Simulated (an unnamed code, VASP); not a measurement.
# Cross-check of BN between VASP and the unnamed code, part 2 of 2

Wanted: the spread between two codes on one cell, functional and k mesh. The structure shown is the end of the unnamed-code relaxation below.

VASP 6.6.1 and the unnamed code.

So far. Step 3 (VASP: single point, PBE, pair 1): The run ends at a pressure of -5.39 GPa, with forces up to 0.0049 eV/Å.

### Step 6. VASP: single point, PBE, pair 2 (continued)

Level of this step: PBE; plane waves and PAW (B, N) (VASP).

Numbers of over 12 decimals in the logs are rounded to 6 here.

Parts of OUTCAR (step 6):

```text
  Total        0.3482768      0.3482768      0.0143844      0.3365415      0.0000000      0.0000000
  in kB       47.2669143     47.2669143      1.9522041     45.6742314      0.0000000      0.0000000
  external PRESSURE =      32.1620109 kB  Pullay stress =       0.0000000 kB

 POSITION                                       TOTAL-FORCE (eV/Angst)
 -----------------------------------------------------------------------------------
      1.79392      1.79392      3.63159        -0.000000     -0.000000     -0.002650
      0.89696      0.89696      0.90831         0.000000      0.000000      0.002650
 -----------------------------------------------------------------------------------
    total drift:                               -0.000000     -0.000000      0.000009

  FREE ENERGIE OF THE ION-ELECTRON SYSTEM (eV)
  ---------------------------------------------------
  free  energy   TOTEN  =       -17.4508648098 eV

  energy  without entropy=      -17.4508648098  energy(sigma->0) =      -17.45086481

[... 1 part as in an earlier step ...]

[... 2 further parts left out ...]
[key lines of the parts left out:]
E-fermi :   9.6431
```

The run ends at a pressure of 3.22 GPa, with forces up to 0.0027 eV/Å.

### Step 7. Side by side

Both answers:

```csv
quantity,unnamed code,VASP,difference
pressure (GPa),3.02,3.22,-0.19
gap on the k mesh (eV),4.374,4.367,+0.007
```

The largest component of a force difference here is 3 meV/Å. A gap on the mesh is an upper bound, since the band edges may lie between its points.

### Step 8. The unnamed code: relaxation, PBE

This run makes the geometry at which the two programs are then compared. The cell compared in this pair holds 11.71 Å³, against 11.81 Å³ for the pair before.

The structure compared here is the end of the unnamed-code relaxation.

Input file input.yaml:

```yaml
crystal:
  lattice:
    - [-0.0180560599, 1.7938580317, 1.8159616808]
    - [1.7938580317, -0.0180560599, 1.8159616808]
    - [1.7758019718, 1.7758019718, 0.0]
  atoms:
    - { symbol: B, position: [-9.17878e-05, -9.17878e-05, 9.17878e-05] }
    - { symbol: "N", position: [0.2500917878, 0.2500917878, 0.2499082122] }
  conventional_axes: [[0, 0, 1], [1, -1, 0], [1, 1, -1]]
kpoints:
  mp_grid: { grid: [12, 12, 12] }
hamiltonian:
  xc: pbe
  pseudopotentials: { kind: paw, paw: { folder: soft_1 } }
scf:
  occupations: { method: fixed }
output:
  forces: true
  stress: true
  eigenvalues: true
relax:
  adjacent_minimum: "off"
  f_tol: 0.001
  max_steps: 60
  cell: { stress_tol: 0.01, fix: [a, angles] }
```

Command:

```console
dft run input.yaml --threads 4 --pin off --max-ram 10240MiB --backend cpu --events-out ev --progress --plain --runs-dir out
```

The program printed:

```text
[...]
Crystal: 2 atoms, lattice volume = 11.686 Å³
Basis set: ecut = 420 eV, 251 PW (Γ), exchange–correlation on 36×36×36 points (8 copies of the dense FFT grid, shifted against one another)
Bands: 8, of which v1, the nominal top of the filled ones, is band 4 counted from 1 (3 counted from 0)
Symmetry: 4 space group operations
[...]
k-points: 280 of 1728 (time reversal used)
[...]
--- Band table (eV; the first three rows and the last of 280) ---
[...]
--- Relaxed structure (5 steps of the walk, 5 accepted, 2 SCFs on fresh bases) ---
[...]
cell:  # Å, volume = 11.7106 Å³
    - [-0.017975, 1.793777, 1.819930]
    - [1.793777, -0.017975, 1.819930]
    - [1.7758019718, 1.7758019718, 0.0]
  atoms:
    - { symbol: B, position: [-0.00022104, -0.00022104, 0.00022104] }
    - { symbol: N, position: [0.250221, 0.250221, 0.249779] }
[key lines of the parts left out:]
SCF converged after 5 iterations
Free energy (F): -542.266497 eV
Fermi energy:    11.419506 eV
P = ⅓ Tr σ = 6.2388 GPa (62.388 kbar)
```

Elapsed: 19 s, on 4 threads of Intel Xeon at 2.50GHz (Skylake/Cascade Lake), shared host; peak memory 0.36 GiB.

### Step 9. VASP: single point, PBE, pair 3

The same cell, functional and mesh now go to VASP, with its own data sets.

Input file INCAR:

```
SYSTEM = BN
PREC = Accurate
ENCUT = 600
EDIFF = 1E-06
NELM = 120
ISMEAR = 0
SIGMA = 0.01
LREAL = .FALSE.
ALGO = Normal
GGA = PE
NBANDS = 10
LORBIT = 11
LWAVE = .FALSE.
LCHARG = .FALSE.
ISIF = 2
LASPH = .TRUE.
GGA_COMPAT = .FALSE.
EFERMI = MIDGAP
KPAR = 2
```

Input file POSCAR:

```
BN
1.0
   -0.0179750928      1.7937770646      1.8199302848
    1.7937770646     -0.0179750928      1.8199302848
    1.7758019718      1.7758019718      0.0000000000
B N
1 1
Direct
    0.9997789602      0.9997789602      0.0002210398
    0.2502210398      0.2502210398      0.2497789602
```

Input file KPOINTS:

```
Automatic mesh
0
Gamma
12 12 12
0 0 0
```

The projector-augmented-wave data sets are B and N (PBE family, release 64).

Command:

```console
mpirun -np 2 vasp_std
```

The program printed:

```text
[... set-up lines as in an earlier step ...]
 entering main loop
       N       E                     dE             d eps       ncg     rms          rms(c)
DAV:   1     0.149688461381E+02    0.14969E+02   -0.54475E+03  5696   0.891E+02
DAV:   2    -0.178139957095E+02   -0.32783E+02   -0.31642E+02  6724   0.198E+02
DAV:   3    -0.184199511829E+02   -0.60596E+00   -0.60493E+00  6690   0.237E+01
DAV:   4    -0.184208239002E+02   -0.87272E-03   -0.87268E-03  6166   0.937E-01
[...]
DAV:  10    -0.174400789829E+02   -0.77284E-04   -0.11447E-04  6232   0.103E-01    0.152E-02
DAV:  11    -0.174400838979E+02   -0.49150E-05   -0.83123E-06  6622   0.257E-02    0.926E-03
DAV:  12    -0.174400839611E+02   -0.63192E-07   -0.14482E-06  3686   0.950E-03
   1 F= -.17440084E+02 E0= -.17440084E+02  d E =0.000000E+00
```

Hardware: 2 MPI ranks of Intel Xeon Platinum 8488C (Sapphire Rapids), shared host.

From OUTCAR (step 9):

```text
  Total        0.7007568      0.7007568      0.0166783      0.6894332      0.0000000      0.0000000
  in kB       95.8737792     95.8737792      2.2818401     94.3245401      0.0000000      0.0000000
  external PRESSURE =      64.6764662 kB  Pullay stress =       0.0000000 kB

 POSITION                                       TOTAL-FORCE (eV/Angst)
 -----------------------------------------------------------------------------------
      1.77580      1.77580      3.63906         0.000000      0.000000     -0.005300
      0.88790      0.88790      0.91077         0.000000      0.000000      0.005300
 -----------------------------------------------------------------------------------
    total drift:                               -0.000000     -0.000000      0.000021

  FREE ENERGIE OF THE ION-ELECTRON SYSTEM (eV)
  ---------------------------------------------------
  free  energy   TOTEN  =       -17.4400839611 eV

  energy  without entropy=      -17.4400839611  energy(sigma->0) =      -17.44008396

[... 1 part as in an earlier step ...]

[... 2 further parts left out ...]
[key lines of the parts left out:]
E-fermi :   9.7569
```

The run ends at a pressure of 6.47 GPa, with forces up to 0.0053 eV/Å.

### Step 10. Comparison

Compared:

```csv
quantity,unnamed code,VASP,difference
pressure (GPa),6.24,6.47,-0.23
gap on the k mesh (eV),4.281,4.274,+0.007
```

The largest component of a force difference here is 5 meV/Å. A gap on the mesh is an upper bound, since the band edges may lie between its points.

### Step 11. Results

```json
{
  "difference in gap on the k mesh (single point, PBE, pair 1)": "0.0067 eV",
  "difference in gap on the k mesh (single point, PBE, pair 2)": "0.0071 eV",
  "difference in gap on the k mesh (single point, PBE, pair 3)": "0.0068 eV"
}
```

What this shows: The difference in gap on the k mesh is 0.0071 eV (single point, PBE, pair 2), within the 0.08 eV picked in this series as the mark of a large difference. 10 further pairs of this series are not shown here. How closely two codes agree says nothing of how well the functional describes the real material.

[Lines on the potential files, build, host, timing and source positions are cut from VASP's logs without a mark.]

[Logs are printed without paths, hosts, clocks, repeated set-up lines and the standing remarks that a program may print on its own settings, such as how far it seeks lower states.]

[Hosts, paths, dates, database ids (printed as entryN), source tags and the programs' standing remarks are cut or masked in the printed files.]

[VASP runs that did not converge can be left out without a line of their own.]
